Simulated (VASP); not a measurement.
# MgH2 (P4_2/mnm) in VASP: single point with PBEsol

Aim: the single point of MgH2 with PBEsol.

Everything below comes from runs of VASP 6.6.1. Logs are shortened: lines on timing, memory, paths and dates and some standing lists are left out, and cuts for length are marked.

## 1. Starting point

It takes space group P4_2/mnm (No. 136, tetragonal). The conventional cell has a = 4.477 Å, b = 4.477 Å, c = 3.008 Å, α = 90.00°, β = 90.00°, γ = 90.00°. Mg (site symmetry mmm) is surrounded by 6 H at 1.93 to 1.96 Å. H (site symmetry m2m) is surrounded by 3 Mg at 1.93 to 1.96 Å.

The cell is a database's computed one.

## 2. Single point, PBEsol

INCAR reads:

```
PREC = Accurate
ENCUT = 520
EDIFF = 1E-7
ISMEAR = -1
SIGMA = 0.01
LREAL = Auto
LASPH = T
NELM = 60
ALGO = Normal
ISIF = 2
LWAVE = F
LCHARG = F
GGA = PS
NBANDS = 34
```

KPOINTS reads:

```
Automatic mesh
0
Gamma
  2 2 2
  0.5 0.5 0.5
```

POSCAR reads:

```
MgH2
1.0
    4.4771851500      4.4771851500      0.0000000000
   -4.4771851500      4.4771851500      0.0000000000
    0.0000000000      0.0000000000      6.0154814000
Mg H
8 16
Direct
    0.0000000000      0.5000000000      0.2500000000
    0.5000000000      0.0000000000      0.2500000000
    0.0000000000      0.0000000000      0.0000000000
    0.5000000000      0.5000000000      0.0000000000
    0.0000000000      0.5000000000      0.7500000000
    0.5000000000      0.0000000000      0.7500000000
    0.0000000000      0.0000000000      0.5000000000
    0.5000000000      0.5000000000      0.5000000000
    0.1909107512      0.5000000000      0.0000000000
    0.6909107512      0.0000000000      0.0000000000
    0.0000000000      0.1909107512      0.2500000000
    0.5000000000      0.6909107512      0.2500000000
    0.3090892488      0.0000000000      0.0000000000
    0.8090892488      0.5000000000      0.0000000000
    0.0000000000      0.8090892488      0.2500000000
    0.5000000000      0.3090892488      0.2500000000
    0.1909107512      0.5000000000      0.5000000000
    0.6909107512      0.0000000000      0.5000000000
    0.0000000000      0.1909107512      0.7500000000
    0.5000000000      0.6909107512      0.7500000000
    0.3090892488      0.0000000000      0.5000000000
    0.8090892488      0.5000000000      0.5000000000
    0.0000000000      0.8090892488      0.7500000000
    0.5000000000      0.3090892488      0.7500000000
```

Potentials or basis: VASP PAW PBE potentials, release 64 (Mg, H).

Run with:

```bash
> cat potpaw_PBE.64/Mg/POTCAR potpaw_PBE.64/H/POTCAR > POTCAR
> mpirun -np 1 vasp_std > vasp.out
```

OUTCAR:

```text
PREC = Accurate
   ENCUT = 520
   EDIFF = 1E-7
   ISMEAR = -1
   LREAL = Auto
   LASPH = T
   NELM = 60
   ISIF = 2
   GGA = PS

 ion  position               nearest neighbor table
   1  0.000  0.500  0.250-   9 1.93  14 1.93  17 1.93  22 1.93  11 1.96  15 1.96   5 3.01   5 3.01
                             8 3.50   4 3.50   3 3.50   7 3.50   3 3.50   7 3.50   4 3.50   8 3.50
   2  0.500  0.000  0.250-  10 1.93  13 1.93  18 1.93  21 1.93  12 1.96  16 1.96   6 3.01   6 3.01
                             8 3.50   4 3.50   3 3.50   7 3.50   4 3.50   8 3.50   3 3.50   7 3.50
   3  0.000  0.000  0.000-  11 1.93  15 1.93  19 1.93  23 1.93  13 1.96  10 1.96   7 3.01   7 3.01
                             1 3.50   2 3.50   5 3.50   6 3.50   1 3.50   5 3.50   2 3.50   6 3.50
   4  0.500  0.500  0.000-  12 1.93  16 1.93  20 1.93  24 1.93  14 1.96   9 1.96   8 3.01   8 3.01
                             1 3.50   2 3.50   5 3.50   6 3.50   2 3.50   6 3.50   1 3.50   5 3.50
   5  0.000  0.500  0.750-   9 1.93  14 1.93  17 1.93  22 1.93  19 1.96  23 1.96   1 3.01   1 3.01
                             8 3.50   3 3.50   4 3.50   7 3.50   3 3.50   7 3.50   4 3.50   8 3.50
   6  0.500  0.000  0.750-  10 1.93  13 1.93  18 1.93  21 1.93  20 1.96  24 1.96   2 3.01   2 3.01
                             8 3.50   3 3.50   4 3.50   7 3.50   4 3.50   8 3.50   3 3.50   7 3.50
   7  0.000  0.000  0.500-  11 1.93  15 1.93  19 1.93  23 1.93  21 1.96  18 1.96   3 3.01   3 3.01
                             6 3.50   2 3.50   1 3.50   5 3.50   1 3.50   5 3.50   2 3.50   6 3.50
   8  0.500  0.500  0.500-  12 1.93  16 1.93  20 1.93  24 1.93  22 1.96  17 1.96   4 3.01   4 3.01
                             6 3.50   2 3.50   1 3.50   5 3.50   2 3.50   6 3.50   1 3.50   5 3.50
   9  0.191  0.500  0.000-   1 1.93   5 1.93   4 1.96
  10  0.691  0.000  0.000-   2 1.93   6 1.93   3 1.96
  11  0.000  0.191  0.250-   3 1.93   7 1.93   1 1.96
  12  0.500  0.691  0.250-   4 1.93   8 1.93   2 1.96
  13  0.309  0.000  0.000-   2 1.93   6 1.93   3 1.96
  14  0.809  0.500  0.000-   1 1.93   5 1.93   4 1.96
[... 8 lines left out ...]
  23  0.000  0.809  0.750-   3 1.93   7 1.93   5 1.96
  24  0.500  0.309  0.750-   4 1.93   8 1.93   6 1.96

  LATTYP: Found a simple tetragonal cell.
 ALAT       =     6.3316959604
 C/A-ratio  =     0.9500584737

  Lattice vectors:

 A1 = (   4.4771851500,   4.4771851500,   0.0000000000)
 A2 = (  -4.4771851500,   4.4771851500,   0.0000000000)
 A3 = (   0.0000000000,   0.0000000000,   6.0154814000)

Analysis of symmetry for initial positions (statically):
=====================================================================
 Subroutine PRICEL returns following result:

  LATTYP: Found a simple tetragonal cell.
 ALAT       =     4.4771851500
 C/A-ratio  =     0.6717927893

  Lattice vectors:

 A1 = (   4.4771851500,   0.0000000000,   0.0000000000)
 A2 = (   0.0000000000,   4.4771851500,   0.0000000000)
 A3 = (   0.0000000000,   0.0000000000,   3.0077407000)

   4 primitive cells build up your supercell.

 Routine SETGRP: Setting up the symmetry group for a
 simple tetragonal supercell.

 Subroutine GETGRP returns: Found 16 space group operations
 (whereof  8 operations were pure point group operations)
 out of a pool of 16 trial point group operations.

The static configuration has the point symmetry D_2h.
 The point group associated with its full space group is D_4h.

Analysis of symmetry for dynamics (positions and initial velocities):
=====================================================================
 Subroutine PRICEL returns following result:

  LATTYP: Found a simple tetragonal cell.
 ALAT       =     4.4771851500
 C/A-ratio  =     0.6717927893

  Lattice vectors:

 A1 = (   4.4771851500,   0.0000000000,   0.0000000000)
 A2 = (   0.0000000000,   4.4771851500,   0.0000000000)
 A3 = (   0.0000000000,   0.0000000000,   3.0077407000)

   4 primitive cells build up your supercell.

 Routine SETGRP: Setting up the symmetry group for a
 simple tetragonal supercell.

 Subroutine GETGRP returns: Found 16 space group operations
 (whereof  8 operations were pure point group operations)
 out of a pool of 16 trial point group operations.

The dynamic configuration has the point symmetry D_2h.
 The point group associated with its full space group is D_4h.

 Subroutine INISYM returns: Found 16 space group operations
 (whereof  8 operations are pure point group operations),
 and found     4 'primitive' translations

----------------------------------------------------------------------------------------

                                     Primitive cell

  volume of cell :      60.2907

  direct lattice vectors                    reciprocal lattice vectors
     4.477185150  0.000000000  0.000000000     0.223354623  0.000000000  0.000000000
     0.000000000  4.477185150  0.000000000     0.000000000  0.223354623  0.000000000
     0.000000000  0.000000000  3.007740700     0.000000000  0.000000000  0.332475469

  length of vectors
     4.477185150  4.477185150  3.007740700     0.223354623  0.223354623  0.332475469

  position of ions in fractional coordinates (direct lattice)
     0.500000000  0.500000000  0.500000000
     0.000000000  0.000000000  0.000000000
     0.690910751  0.690910751  0.000000000
     0.809089249  0.190910751  0.500000000
     0.309089249  0.309089249  0.000000000
     0.190910751  0.809089249  0.500000000

  ion indices of the primitive-cell ions
   primitive index   ion index
                 1           1
                 2           3
                 3           9
                 4          11
                 5          14
                 6          15

----------------------------------------------------------------------------------------

 KPOINTS: Automatic mesh

Automatic generation of k-mesh.
 Grid dimensions read from file:
 generate k-points for:    2    2    2

 Generating k-lattice:

  Cartesian coordinates                     Fractional coordinates (reciprocal lattice)
     0.055838656  0.055838656  0.000000000     0.500000000  0.000000000  0.000000000
    -0.055838656  0.055838656  0.000000000     0.000000000  0.500000000  0.000000000
     0.000000000  0.000000000  0.083118867     0.000000000  0.000000000  0.500000000

  Length of vectors
     0.078967784  0.078967784  0.083118867

  Shift w.r.t. Gamma in fractional coordinates (k-lattice)
     0.500000000  0.500000000  0.500000000

 Subroutine IBZKPT returns following result:
 ===========================================

 Found      1 irreducible k-points:

 Following reciprocal coordinates:
            Coordinates               Weight
  0.250000  0.250000  0.250000      8.000000
   k-points           NKPTS =      1   k-points in BZ     NKDIM =      1   number of bands    NBANDS=     34
   number of dos      NEDOS =    301   number of ions     NIONS =     24
   total plane-waves  NPLWV = 110592
   dimension x,y,z NGX =    48 NGY =   48 NGZ =   48
   dimension x,y,z NGXF=    96 NGYF=   96 NGZF=   96
   ions per type =               8  16
   NGX,Y,Z   is equivalent  to a cutoff of  12.60, 12.60, 13.27 a.u.
   NGXF,Y,Z  is equivalent  to a cutoff of  25.21, 25.21, 26.53 a.u.
 SYSTEM =  unknown system
   PREC   = accura    normal or accurate (medium, high low for compatibility)
   ISTART =      0    job   : 0-new  1-cont  2-samecut
   ICHARG =      2    charge: 1-file 2-atom 10-const
   ISPIN  =      1    spin polarized calculation?
   LNONCOLLINEAR =      F non collinear calculations
   LSORBIT =      F    spin-orbit coupling
   LASPH  =      T    aspherical Exc in radial PAW
   ENCUT  =  520.0 eV  38.22 Ry    6.18 a.u.  11.77 11.77 11.18*2*pi/ulx,y,z
   NELM   =     60;   NELMIN=  2; NELMDL= -5     # of ELM steps
   EDIFF  = 0.1E-06   stopping-criterion for ELM
   LREAL  =      T    real-space projection
   EDIFFG = 0.1E-05   stopping-criterion for IOM
   NSW    =      0    number of steps for IOM
   IBRION =     -1    ionic relax: 0-MD 1-quasi-New 2-CG
   NFREE  =      0    steps in history (QN), initial steepest desc. (CG)
   ISIF   =      2    stress and relaxation
   ISYM   =      2    0-nonsym 1-usesym 2-fastsym
   POTIM  = 0.5000    time-step for ionic-motion
   TEBEG  =    0.0;   TEEND  =   0.0 temperature during run
   PSTRESS=    0.0 pullay stress
   NELECT =      32.0000    total number of electrons
   NUPDOWN=      -1.0000    fix difference up-down
   EMIN   =  10.00;   EMAX   =-10.00  energy-range for DOS
   EFERMI =   0.00;   METHOD = LEGACY
   ISMEAR =    -1;   SIGMA  =   0.01  broadening in eV -4-tet -1-fermi 0-gaus
   EFERMI_NEDOS =   21; number of points for ismear=-14 and -15
   IALGO  =     38    algorithm
   IMIX   =      4    mixing-type and parameters
     AMIX     =   0.40;   BMIX     =  1.00
     AMIX_MAG =   1.60;   BMIX_MAG =  1.00
  volume/ion in A,a.u.               =      10.05        67.81
  Fermi-wavevector in a.u.,A,eV,Ry     =   0.835003  1.577927  9.486388  0.697230
  Thomas-Fermi vector in A             =   1.948489
   LORBIT       =      0    0 simple, 1 ext, 2 COOP (PROOUT), +10 PAW based schemes
   GGA     = PS    functional components
   LHFCALC =     F    Hartree Fock is set to
   AEXX    =    0.0000 exact exchange contribution
   IVDW    =     0    specifies the selected vdW correction
   LEPSILON=     F    determine dielectric tensor
   LRPA    =     F    only Hartree local field effects (RPA)
 non-spin polarized calculation
  energy-cutoff  :      520.00
  volume of cell :      241.16
 maximum number of plane-waves:      6488
 NGX is ok and might be reduce to    48
   NGX = 23   NGY = 23   NGZ = 23

 number of electron      32.0000003 magnetization

 Free energy of the ion-electron system (eV)
  ---------------------------------------------------
  ext. energy  EPLUGINS =         0.00000000
  ---------------------------------------------------
  free energy    TOTEN  =       -70.92997216 eV

  energy without entropy =      -70.92997216  energy(sigma->0) =      -70.92997216

 E-fermi :  -0.2996     XC(G=0):  -8.6412

 val. band max:       -0.5610728030   @ k =   0.2500   0.2500   0.2500
 cond. band min:       3.7979905255   @ k =   0.2500   0.2500   0.2500
 fundamental gap:      4.3590633284
 Fermi energy:        -0.2995771002

 k-point     1 :       0.2500    0.2500    0.2500
  band No.  band energies     occupation
      1      -6.4829      2.00000
      2      -4.8990      2.00000
      3      -4.8990      2.00000
      4      -4.7169      2.00000
      5      -3.4136      2.00000
      6      -3.3758      2.00000
[... 20 lines left out ...]
     27       6.1271      0.00000
     28       6.5545      0.00000
 [bands above 28 left out]

------------------------ aborting loop because EDIFF is reached ----------------------------------------

  FORCE on cell =-STRESS in cart. coord.  units (eV):
  Direction    XX          YY          ZZ          XY          YZ          ZX
  --------------------------------------------------------------------------------------
  -------------------------------------------------------------------------------------
  Total       -0.4548687     -0.4548687      0.4504379     -0.0000000      0.0000000      0.0000000
  in kB       -3.0219421     -3.0219421      2.9925062     -0.0000000      0.0000000      0.0000000
  external PRESSURE =      -1.0171260 kB  Pullay stress =       0.0000000 kB

 VOLUME and BASIS-vectors are now :
 -----------------------------------------------------------------------------
  energy-cutoff  :      520.00
  volume of cell :      241.16
      direct lattice vectors                 reciprocal lattice vectors
     4.477185150  4.477185150  0.000000000     0.111677311  0.111677311  0.000000000
    -4.477185150  4.477185150  0.000000000    -0.111677311  0.111677311  0.000000000
     0.000000000  0.000000000  6.015481400     0.000000000  0.000000000  0.166237735

 POSITION                                       TOTAL-FORCE (eV/Angst)
 -----------------------------------------------------------------------------------
     -2.23859      2.23859      1.50387         0.000000     -0.000000     -0.000000
      2.23859      2.23859      1.50387         0.000000     -0.000000     -0.000000
      0.00000      0.00000      0.00000         0.000000     -0.000000     -0.000000
      0.00000      4.47719      0.00000         0.000000     -0.000000     -0.000000
     -2.23859      2.23859      4.51161         0.000000     -0.000000      0.000000
      2.23859      2.23859      4.51161         0.000000     -0.000000      0.000000
[... 16 lines left out ...]
     -3.62244      3.62244      4.51161         0.120275     -0.120275     -0.000000
      0.85474      3.62244      4.51161         0.120275     -0.120275      0.000000
 -----------------------------------------------------------------------------------
    total drift:                               -0.000000      0.000000      0.000000

  FREE ENERGIE OF THE ION-ELECTRON SYSTEM (eV)
  ---------------------------------------------------
  free  energy   TOTEN  =       -70.9299721616 eV

  energy  without entropy=      -70.9299721616  energy(sigma->0) =      -70.92997216
```

Wall time 17 s (1 thread of Intel Xeon 6975P-C (Granite Rapids), shared host); peak memory 0.3 GiB.

What came out:

| Item | Value |
| --- | --- |
| Free energy | -70.9300 eV |
| Pressure | -0.1 GPa |
| Largest force | 0.170 eV/Å |
| Band gap on the k mesh | 4.36 eV |

Forces in eV/Å, atoms in the order of the input:
```
Mg   0.000  0.000  0.000
Mg   0.000  0.000  0.000
Mg   0.000  0.000  0.000
Mg   0.000  0.000  0.000
Mg   0.000  0.000  0.000
Mg   0.000  0.000  0.000
Mg   0.000  0.000  0.000
Mg   0.000  0.000  0.000
H    0.120  0.120  0.000
H    0.120  0.120  0.000
H   -0.120  0.120  0.000
H   -0.120  0.120  0.000
H   -0.120 -0.120  0.000
H   -0.120 -0.120  0.000
H    0.120 -0.120  0.000
H    0.120 -0.120  0.000
H    0.120  0.120  0.000
H    0.120  0.120  0.000
H   -0.120  0.120  0.000
H   -0.120  0.120  0.000
H   -0.120 -0.120  0.000
H   -0.120 -0.120  0.000
H    0.120 -0.120  0.000
H    0.120 -0.120  0.000
```

Levels at points of the mesh, in eV from the valence-band top:
```
           k point  band 13  band 14  band 15  band 16  band 17  band 18  band 19  band 20
(0.25, 0.25, 0.25)    -0.78    -0.69    -0.25     0.00     4.36     4.36     4.93     5.38
```

Caveat: the PAW data sets were made with another functional, which shifts forces and pressure a little. A k mesh can miss the band edges.
